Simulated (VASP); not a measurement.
A run of VASP 6.6.1:

File INCAR:

```
SYSTEM = KMnF3
  PREC = Accurate
  ENCUT = 520
  EDIFF = 1E-6
  ISMEAR = 0
  SIGMA = 0.1
  LREAL = .False.
  LASPH = .True.
  NELM = 150
  ALGO = Fast
  ISIF = 2
  LWAVE = .False.
  LCHARG = .False.
  ISPIN = 2
  MAGMOM = 0 4.57 0 0 0
  LORBIT = 11
  LMAXMIX = 4
  GGA = RP
  NBANDS = 34
```

The input KPOINTS:

```
regular mesh
0
Gamma
  2 2 2
  0 0 0
```

Contents of POSCAR:

```
KMnF3
1.0
    4.1826790000      0.0000000000      0.0000000000
    0.0000000000      4.1826790000      0.0000000000
    0.0000000000      0.0000000000      4.1826790000
K Mn F
1 1 3
Direct
    0.5000000000      0.5000000000      0.5000000000
    0.0000000000      0.0000000000      0.0000000000
    0.5000000000      0.0000000000      0.0000000000
    0.0000000000      0.0000000000      0.5000000000
    0.0000000000      0.5000000000      0.0000000000
```

Potentials or basis: VASP PAW PBE potentials, release 64 (K_sv, Mn_pv, F).

Launch:

```bash
$ cat potpaw_PBE.64/K_sv/POTCAR potpaw_PBE.64/Mn_pv/POTCAR potpaw_PBE.64/F/POTCAR > POTCAR
$ mpirun -np 1 vasp_std > vasp.out
```

Hardware: 1 thread of Intel(R) Xeon(R) 6975P-C (Granite Rapids), on a shared host.

**Question.** How long does it take, and how much memory?

**Answer.** It took 15 s on 1 thread of Intel(R) Xeon(R) 6975P-C (Granite Rapids), with other jobs on the host, peak memory 0.2 GiB. Counts: scf iterations 17, k points 4.
